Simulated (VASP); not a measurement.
Write the native input for VASP 6.6.1 that does the following.

| Property | Result |
| --- | --- |
| Task | single point |
| Functional | r2SCAN |
| Potentials or basis | VASP PAW PBE potentials, release 64 (Li_sv, Cd) |
| Cutoff | 520 eV |
| k mesh | 3 × 3 × 3 |
| Occupations | methfessel-paxton, width 0.01 eV |
| Spin | no spin polarisation |
| Dipole correction | no |
| Further INCAR settings | ALGO = Normal; EDIFF = 1e-06; NBANDS = 28 |

The system is LiCd3.

```
Li Cd
1.0
     0.00000    3.39671    3.39671
     3.39671    0.00000    3.39671
     3.39671    3.39671    0.00000
Li Cd
1 3
Direct
  0.00000 0.00000 0.00000
  0.25000 0.25000 0.25000
  0.75000 0.75000 0.75000
  0.50000 0.50000 0.50000
```

The cell comes from a database or a generator and needn't be the stable form of this composition.

The input as run:

POSCAR

```
LiCd3
1.0
    0.0000000000      3.3967110000      3.3967110000
    3.3967110000      0.0000000000      3.3967110000
    3.3967110000      3.3967110000      0.0000000000
Li Cd
1 3
Direct
    0.0000000000      0.0000000000      0.0000000000
    0.2500000000      0.2500000000      0.2500000000
    0.7500000000      0.7500000000      0.7500000000
    0.5000000000      0.5000000000      0.5000000000
```

INCAR.step1

```
SYSTEM = LiCd3
PREC = Accurate
ENCUT = 520
ISMEAR = 1
SIGMA = 0.01
LREAL = .FALSE.
LASPH = .TRUE.
NELM = 100
NBANDS = 28
GGA = PE
ALGO = Normal
EDIFF = 1E-4
LWAVE = .TRUE.
LCHARG = .FALSE.
```

INCAR.step2

```
SYSTEM = LiCd3
PREC = Accurate
ENCUT = 520
EDIFF = 1E-6
ISMEAR = 1
SIGMA = 0.01
LREAL = .FALSE.
LASPH = .TRUE.
NELM = 100
ALGO = Normal
ISIF = 2
LWAVE = .FALSE.
LCHARG = .FALSE.
METAGGA = R2SCAN
LMIXTAU = .TRUE.
NBANDS = 28
ISTART = 1
```

KPOINTS

```
Automatic mesh
0
G
  3 3 3
  0 0 0
```

Potentials or basis: VASP PAW PBE potentials, release 64 (Li_sv, Cd).

Command:

```bash
$ cat potpaw_PBE.64/Li_sv/POTCAR potpaw_PBE.64/Cd/POTCAR > POTCAR
$ cp INCAR.step1 INCAR
$ mpirun -np 1 vasp_std > vasp.out
$ cp INCAR.step2 INCAR
$ mpirun -np 1 vasp_std > vasp.out
```

Results of the run:

The band gap on the k mesh is none (metal or under the smearing width).

Caveat: the k mesh is coarse (spacing up to 0.53 Å⁻¹), so the values aren't converged.

Wall time 28 s on 1 thread of Intel(R) Xeon(R) 6975P-C (Granite Rapids) (shared host), peak memory 0.21 GiB.
